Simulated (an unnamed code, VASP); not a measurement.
# YVO4 (Wakefieldite-(Y)) in two plane-wave programs

Wanted: the spread between two codes on one cell, functional and k mesh.

Method: plane waves, with VASP 6.6.1 beside it; band structure at LDA, band structure at PBE and band structure at r2SCAN, in the unnamed code.

## 1. The structure

It takes space group I4_1/amd (No. 141, tetragonal). The conventional cell has a = 7.118 Å, b = 7.118 Å, c = 6.289 Å, α = 90.00°, β = 90.00°, γ = 90.00°. Y has 8 O at 2.29 to 2.42 Å nearest. V has 4 O at 1.72 Å nearest. O has 1 V at 1.72 Å and 2 Y at 2.29 to 2.42 Å nearest. Farther neighbours and most contacts between anions are not listed.

Coordinates:

```cif
data_structure
_symmetry_space_group_name_H-M 'P 1'
_symmetry_Int_Tables_number 1
_cell_length_a 5.9350
_cell_length_b 5.9350
_cell_length_c 5.9350
_cell_angle_alpha 106.304
_cell_angle_beta 106.304
_cell_angle_gamma 116.009
_cell_volume 159.34
loop_
_atom_site_label
_atom_site_type_symbol
_atom_site_fract_x
_atom_site_fract_y
_atom_site_fract_z
_atom_site_occupancy
Y1 Y 0.00000 0.00000 0.00000 1
Y2 Y 0.75000 0.25000 0.50000 1
V3 V 0.25000 0.75000 0.50000 1
V4 V 0.50000 0.50000 0.00000 1
O5 O 0.67637 0.86102 0.18465 1
O6 O 0.61102 0.92637 0.68465 1
O7 O 0.67637 0.49172 0.81535 1
O8 O 0.24172 0.92637 0.31535 1
O9 O 0.07363 0.75828 0.68465 1
O10 O 0.13898 0.32363 0.81535 1
O11 O 0.07363 0.38898 0.31535 1
O12 O 0.50828 0.32363 0.18465 1
```

## 2. VASP: band structure, LDA

The same path points are solved in both programs, so levels can be compared one by one.

Lines of VASP's logs that name or quote its potential files are left out.

File INCAR:

```
SYSTEM = YVO4
PREC = Accurate
ENCUT = 460
EDIFF = 1E-06
NELM = 100
ISMEAR = 0
SIGMA = 0.03
LREAL = .FALSE.
ALGO = Normal
GGA = CA
NBANDS = 82
ISPIN = 2
MAGMOM = 0 0 2 -2 0 0 0 0 0 0 0 0
LASPH = .TRUE.
LMAXMIX = 4
LORBIT = 11
LWAVE = .FALSE.
LCHARG = .FALSE.
KPAR = 16
```

File POSCAR:

```
YVO4
1.0
   -3.5591500000      3.5591500000      3.1446500000
    3.5591500000     -3.5591500000      3.1446500000
    3.5591500000      3.5591500000     -3.1446500000
Y V O
2 2 8
Direct
    0.0000000000      0.0000000000      0.0000000000
    0.7500000000      0.2500000000      0.5000000000
    0.2500000000      0.7500000000      0.5000000000
    0.5000000000      0.5000000000      0.0000000000
    0.6763732602      0.8610229508      0.1846496906
    0.6110229508      0.9263732602      0.6846496906
    0.6763732602      0.4917235696      0.8153503094
    0.2417235696      0.9263732602      0.3153503094
    0.0736267398      0.7582764304      0.6846496906
    0.1389770492      0.3236267398      0.8153503094
    0.0736267398      0.3889770492      0.3153503094
    0.5082764304      0.3236267398      0.1846496906
```

File KPOINTS:

```
Automatic mesh
0
Gamma
6 6 6
0 0 0
```

File KPOINTS_OPT:

```
Line mode
8
Line-mode
Reciprocal
  0.00000000   0.00000000   0.00000000 GAMMA
  0.00000000   0.00000000   0.50000000 X

  0.00000000   0.00000000   0.50000000 X
 -0.50000000   0.50000000   0.50000000 M

 -0.50000000   0.50000000   0.50000000 M
  0.00000000   0.00000000   0.00000000 GAMMA

  0.00000000   0.00000000   0.00000000 GAMMA
  0.44516056   0.44516056  -0.44516056 Z

  0.44516056   0.44516056  -0.44516056 Z
  0.25000000   0.25000000   0.25000000 P

  0.25000000   0.25000000   0.25000000 P
  0.00000000   0.50000000   0.00000000 N

  0.00000000   0.50000000   0.00000000 N
 -0.44516056   0.55483944   0.44516056 Z1

 -0.44516056   0.55483944   0.44516056 Z1
 -0.50000000   0.50000000   0.50000000 M

  0.00000000   0.00000000   0.50000000 X
  0.25000000   0.25000000   0.25000000 P
```

Potentials, in the order of the species: Y_sv, V_sv and O (LDA family, release 64).

Launch:

```
> mpirun -np 16 vasp_std
```

Numbers of over 12 decimals in the logs are rounded to 6 here.

Log:

```text
[banner, memory and clock lines left out]
running   16 mpi-ranks, on    1 nodes
 distrk:  each k-point on    1 cores,   16 groups
 distr:  one band on    1 cores,    1 groups

 POSCAR found type information on POSCAR Y V O
 POSCAR found :  3 types and      12 ions
|                                                                             |
|           W    W    AA    RRRRR   N    N  II  N    N   GGGG   !!!           |
|           W    W   A  A   R    R  NN   N  II  NN   N  G    G  !!!           |
|           W    W  A    A  R    R  N N  N  II  N N  N  G       !!!           |
|           W WW W  AAAAAA  RRRRR   N  N N  II  N  N N  G  GGG   !            |
|           WW  WW  A    A  R   R   N   NN  II  N   NN  G    G                |
|           W    W  A    A  R    R  N    N  II  N    N   GGGG   !!!           |
|                                                                             |
|     For optimal performance we recommend to set                             |
|       NCORE = 2 up to number-of-cores-per-socket                            |
|     NCORE specifies how many cores store one orbital (NPAR=cpu/NCORE).      |
|     This setting can greatly improve the performance of VASP for DFT.       |
|     The default, NCORE=1 might be grossly inefficient on modern             |
|     multi-core architectures or massively parallel machines. Do your        |
|     Unfortunately you need to use the default for GW and RPA                |
|     calculations (for HF NCORE is supported but not extensively tested      |
|     yet).                                                                   |
|                                                                             |

 LDA part: xc-table for (Slater(with rela. corr.)+CA(PZ))
 , standard interpolation
 POSCAR, INCAR and KPOINTS ok, starting setup
 FFT: planning ... GRIDC
 FFT: planning ... GRID_SOFT
 FFT: planning ... GRID
 WAVECAR not read
 entering main loop
       N       E                     dE             d eps       ncg     rms          rms(c)
DAV:   1     0.873482720465E+03    0.87348E+03   -0.47255E+04  9904   0.110E+03
DAV:   2    -0.743837433760E+02   -0.94787E+03   -0.89062E+03 10574   0.350E+02
DAV:   3    -0.141612693758E+03   -0.67229E+02   -0.66299E+02 11912   0.101E+02
DAV:   4    -0.143960045233E+03   -0.23474E+01   -0.23269E+01 15072   0.142E+01
DAV:   5    -0.144011427242E+03   -0.51382E-01   -0.51367E-01 11542   0.186E+00    0.872E+01
DAV:   6    -0.130007116432E+03    0.14004E+02   -0.77292E+01 11590   0.665E+01    0.509E+01
DAV:   7    -0.123363268530E+03    0.66438E+01   -0.71302E+01 10598   0.697E+01    0.519E+01
DAV:   8    -0.118130254389E+03    0.52330E+01   -0.82686E+00 11180   0.146E+01    0.247E+01
DAV:   9    -0.116513826390E+03    0.16164E+01   -0.17503E+00 12014   0.131E+01    0.805E+00
DAV:  10    -0.116435537211E+03    0.78289E-01   -0.43435E-01 10818   0.353E+00    0.280E+00
DAV:  11    -0.116410235997E+03    0.25301E-01   -0.83700E-02 10998   0.120E+00    0.529E-01
DAV:  12    -0.116409311926E+03    0.92407E-03   -0.61289E-03 11568   0.354E-01    0.314E-01
DAV:  13    -0.116409374262E+03   -0.62336E-04   -0.31308E-04 10942   0.747E-02    0.132E-01
DAV:  14    -0.116409345291E+03    0.28971E-04   -0.57964E-05 11396   0.424E-02    0.626E-02
DAV:  15    -0.116409331891E+03    0.13400E-04   -0.85905E-06 12608   0.210E-02    0.385E-02
DAV:  16    -0.116409328269E+03    0.36223E-05   -0.11831E-05 11314   0.191E-02    0.128E-02
DAV:  17    -0.116409327757E+03    0.51168E-06   -0.43855E-06  9466   0.118E-02
   1 F= -.11640933E+03 E0= -.11640933E+03  d E =-.262304E-39  mag=    -0.0000
 Start KPOINTS_OPT (optional k-point list driver)
k-point batch [1-30\72]
       N       E                     dE             ncg
DAV:   1    -0.106926758320E+05   -0.50871E+05     9984
DAV:   2    -0.381113396112E+05   -0.27419E+05    10882
DAV:   3    -0.400277906543E+05   -0.19165E+04    12012
DAV:   4    -0.400991863047E+05   -0.71396E+02    15352
DAV:   5    -0.401005113086E+05   -0.13250E+01    11428
DAV:   6    -0.401005314524E+05   -0.20144E-01    11364
DAV:   7    -0.401005319746E+05   -0.52215E-03    11216
DAV:   8    -0.401005319929E+05   -0.18290E-04     8794
DAV:   9    -0.401005319937E+05   -0.82653E-06     7216
[...]
k-point batch [61-72\72]
       N       E                     dE             ncg
DAV:   1     0.348881774509E+05   -0.29470E+05     4032
DAV:   2     0.239727357041E+05   -0.10915E+05     4334
DAV:   3     0.232082158871E+05   -0.76452E+03     4892
DAV:   4     0.231811148802E+05   -0.27101E+02     5976
DAV:   5     0.231806968610E+05   -0.41802E+00     4624
DAV:   6     0.231806923729E+05   -0.44881E-02     4510
DAV:   7     0.231806922502E+05   -0.12275E-03     4582
DAV:   8     0.231806922458E+05   -0.43483E-05     3704
DAV:   9     0.231806922456E+05   -0.19759E-06     2816
```

OUTCAR, selected parts (step 2):

```text
ion  position               nearest neighbor table
   1  0.000  0.000  0.000-   8 2.29   9 2.29   6 2.29  11 2.29  10 2.42   5 2.42  12 2.42   7 2.42
                             4 3.14   4 3.14   2 3.89   2 3.89   2 3.89   2 3.89
   2  0.750  0.250  0.500-   7 2.29  12 2.29  10 2.29   5 2.29  11 2.42   6 2.42   9 2.42   8 2.42
                             3 3.14   3 3.14   1 3.89   1 3.89   1 3.89   1 3.89
   3  0.250  0.750  0.500-   6 1.72  11 1.72   9 1.72   8 1.72   2 3.14   2 3.14
   4  0.500  0.500  0.000-   5 1.72  10 1.72   7 1.72  12 1.72   1 3.14   1 3.14
   5  0.676  0.861  0.185-   4 1.72   2 2.29   1 2.42
   6  0.611  0.926  0.685-   3 1.72   1 2.29   2 2.42
   7  0.676  0.492  0.815-   4 1.72   2 2.29   1 2.42
   8  0.242  0.926  0.315-   3 1.72   1 2.29   2 2.42
   9  0.074  0.758  0.685-   3 1.72   1 2.29   2 2.42
  10  0.139  0.324  0.815-   4 1.72   2 2.29   1 2.42
  11  0.074  0.389  0.315-   3 1.72   1 2.29   2 2.42
  12  0.508  0.324  0.185-   4 1.72   2 2.29   1 2.42

  LATTYP: Found a body centered tetragonal cell.
 ALAT       =     7.1183000000
 C/A-ratio  =     0.8835396092

 Subroutine GETGRP returns: Found 16 space group operations
 (whereof  8 operations were pure point group operations)

The static configuration has the point symmetry D_2d.
 The point group associated with its full space group is D_4h.

 Found     30 irreducible k-points:

   k-points           NKPTS =     30   k-points in BZ     NKDIM =     30   number of bands    NBANDS=     82

   dimension x,y,z NGX =    42 NGY =   42 NGZ =   42
   dimension x,y,z NGXF=    84 NGYF=   84 NGZF=   84

   ENCUT  =  460.0 eV  33.81 Ry    5.81 a.u.  10.38 10.38 10.38*2*pi/ulx,y,z

   NELECT =      96.0000    total number of electrons

 k-points in reciprocal lattice and weights: Automatic mesh
   0.00000000  0.00000000  0.00000000       0.005
   0.16666667  0.00000000  0.00000000       0.037
   0.33333333  0.00000000  0.00000000       0.037
   0.50000000  0.00000000 -0.00000000       0.019
   0.16666667  0.16666667 -0.00000000       0.037
   0.33333333  0.16666667 -0.00000000       0.074
   0.50000000  0.16666667 -0.00000000       0.074
  -0.33333333  0.16666667  0.00000000       0.074
  -0.16666667  0.16666667  0.00000000       0.019
[...]
-0.33333333 -0.33333333  0.33333333       0.009
   0.50000000  0.50000000  0.50000000       0.005

 average (electrostatic) potential at core
       1 -36.3598       2 -36.3598       3 -79.0819       4 -79.0819       5 -73.2988
       6 -73.2988       7 -73.2988       8 -73.2988       9 -73.2988      10 -73.2988
      11 -73.2988      12 -73.2988

 E-fermi :   1.3575

 spin component 1
 k-point     1 :       0.0000    0.0000    0.0000
  band No.  band energies     occupation
    ...
     44       0.6816      1.00000
     45       0.6816      1.00000
     46       0.7027      1.00000
     47       0.7027      1.00000
     48       1.0863      1.00000
     49       3.8499      0.00000
     50       4.5507      0.00000
     51       4.7637      0.00000
     52       4.8317      0.00000
     53       5.1066      0.00000
    ...

 k-point     2 :       0.1667    0.0000    0.0000
  band No.  band energies     occupation
    ...
     44       0.4600      1.00000
     45       0.6021      1.00000
     46       0.7485      1.00000
     47       0.8051      1.00000
     48       1.0627      1.00000
     49       4.0190      0.00000
     50       4.5795      0.00000
     51       4.7556      0.00000
     52       4.8206      0.00000
     53       5.2510      0.00000
    ...

 k-point     3 :       0.3333    0.0000    0.0000
  band No.  band energies     occupation
    ...
     44       0.1604      1.00000
     45       0.4407      1.00000
     46       0.5272      1.00000
     47       0.8620      1.00000
     48       1.0102      1.00000
     49       4.3751      0.00000
     50       4.6506      0.00000
     51       4.7391      0.00000
     52       4.7892      0.00000
     53       5.5337      0.00000
    ...

 k-point     4 :       0.5000    0.0000   -0.0000
  band No.  band energies     occupation
    ...
     44       0.0326      1.00000
     45       0.1941      1.00000
     46       0.3132      1.00000
     47       0.9335      1.00000
     48       0.9416      1.00000
     49       4.6015      0.00000
     50       4.7079      0.00000
     51       4.7188      0.00000
     52       4.7357      0.00000
     53       5.4744      0.00000
    ...

 k-point     5 :       0.1667    0.1667   -0.0000
  band No.  band energies     occupation
    ...
     44       0.2415      1.00000
     45       0.4668      1.00000
     46       0.7937      1.00000
     47       0.8009      1.00000
     48       1.0251      1.00000
     49       4.3156      0.00000
     50       4.6491      0.00000
     51       4.7468      0.00000
     52       4.7642      0.00000
     53       5.5393      0.00000
    ...

 k-point     6 :       0.3333    0.1667   -0.0000
  band No.  band energies     occupation
    ...
     44       0.0225      1.00000
     45       0.3679      1.00000
     46       0.4999      1.00000
     47       0.8174      1.00000
     48       0.9302      1.00000
     49       4.6192      0.00000
     50       4.7077      0.00000
     51       4.7190      0.00000
     52       4.7238      0.00000
     53       5.4683      0.00000
    ...

  Total       -6.1366344     -6.1366344     -8.4679205      0.0000000     -0.0000000      0.0000000
  in kB      -61.7043730    -61.7043730    -85.1456494      0.0000000     -0.0000000      0.0000000
  external PRESSURE =     -69.5181318 kB  Pullay stress =       0.0000000 kB

  energy-cutoff  :      460.00
  volume of cell :      159.34
      direct lattice vectors                 reciprocal lattice vectors
    -3.559150000  3.559150000  3.144650000     0.000000000  0.140482980  0.159000207
     3.559150000 -3.559150000  3.144650000     0.140482980  0.000000000  0.159000207
     3.559150000  3.559150000 -3.144650000     0.140482980  0.140482980  0.000000000

 POSITION                                       TOTAL-FORCE (eV/Angst)
 -----------------------------------------------------------------------------------
      0.00000      0.00000      0.00000         0.000000     -0.000000     -0.000000
     -0.00000      3.55915      1.57232         0.000000     -0.000000     -0.000000
      3.55915     -0.00000      1.57232         0.000000     -0.000000     -0.000000
      0.00000      0.00000      3.14465         0.000000     -0.000000     -0.000000
      1.31439      0.00000      4.25391        -0.310745     -0.000000     -0.284476
      3.55915      1.31439      2.68159         0.000000     -0.310745     -0.284476
      2.24476      3.55915      1.10926         0.310745     -0.000000     -0.284476
      3.55915     -1.31439      2.68159         0.000000      0.310745     -0.284476
      4.87354     -0.00000      0.46306        -0.310745     -0.000000      0.284476
      3.55915      2.24476     -1.10926         0.000000      0.310745      0.284476
      2.24476      0.00000      0.46306         0.310745     -0.000000      0.284476
     -0.00000      1.31439      2.03539         0.000000     -0.310745      0.284476
 -----------------------------------------------------------------------------------
    total drift:                               -0.000000      0.000000     -0.000000

  FREE ENERGIE OF THE ION-ELECTRON SYSTEM (eV)
  ---------------------------------------------------
  free  energy   TOTEN  =      -116.4093277572 eV

  energy  without entropy=     -116.4093277572  energy(sigma->0) =     -116.40932776

 total charge
# of ion       s       p       d       f       tot
--------------------------------------------------
    1        2.156   6.442   0.928   0.139   9.664
    2        2.156   6.442   0.928   0.139   9.664
    3        2.413   6.449   3.292   0.000  12.154
    4        2.413   6.449   3.292   0.000  12.154
    5        1.573   3.445   0.000   0.000   5.018
    6        1.573   3.445   0.000   0.000   5.018
    7        1.573   3.445   0.000   0.000   5.018
    8        1.573   3.445   0.000   0.000   5.018
    9        1.573   3.445   0.000   0.000   5.018
   10        1.573   3.445   0.000   0.000   5.018
   11        1.573   3.445   0.000   0.000   5.018
   12        1.573   3.445   0.000   0.000   5.018
--------------------------------------------------
tot         21.723  53.343   8.441   0.277  83.784

 magnetization (x)
# of ion       s       p       d       f       tot
--------------------------------------------------
    1       -0.000   0.000   0.000   0.000   0.000
    2        0.000  -0.000  -0.000  -0.000  -0.000
    3        0.000   0.000   0.000   0.000   0.000
    4       -0.000  -0.000  -0.000   0.000  -0.000
    5       -0.000   0.000   0.000   0.000   0.000
    6        0.000  -0.000   0.000   0.000  -0.000
    7       -0.000   0.000   0.000   0.000   0.000
    8        0.000  -0.000   0.000   0.000  -0.000
    9        0.000  -0.000   0.000   0.000  -0.000
   10       -0.000   0.000   0.000   0.000   0.000
   11        0.000  -0.000   0.000   0.000  -0.000
   12       -0.000   0.000   0.000   0.000   0.000
--------------------------------------------------
tot          0.000   0.000   0.000   0.000   0.000

[... 1 further part left out ...]
```

The moments of the start collapse, so the state is non-magnetic; other starts or orders were not tried.

(Continued in part 2 of 3.)

[Lines on the potential files, build, host, timing and source positions are cut from VASP's logs without a mark.]

[Logs are printed without paths, hosts, clocks, repeated set-up lines and the standing remarks that a program may print on its own settings, such as how far it seeks lower states.]

[Hosts, paths, dates, database ids (printed as entryN), source tags and the programs' standing remarks are cut or masked in the printed files.]
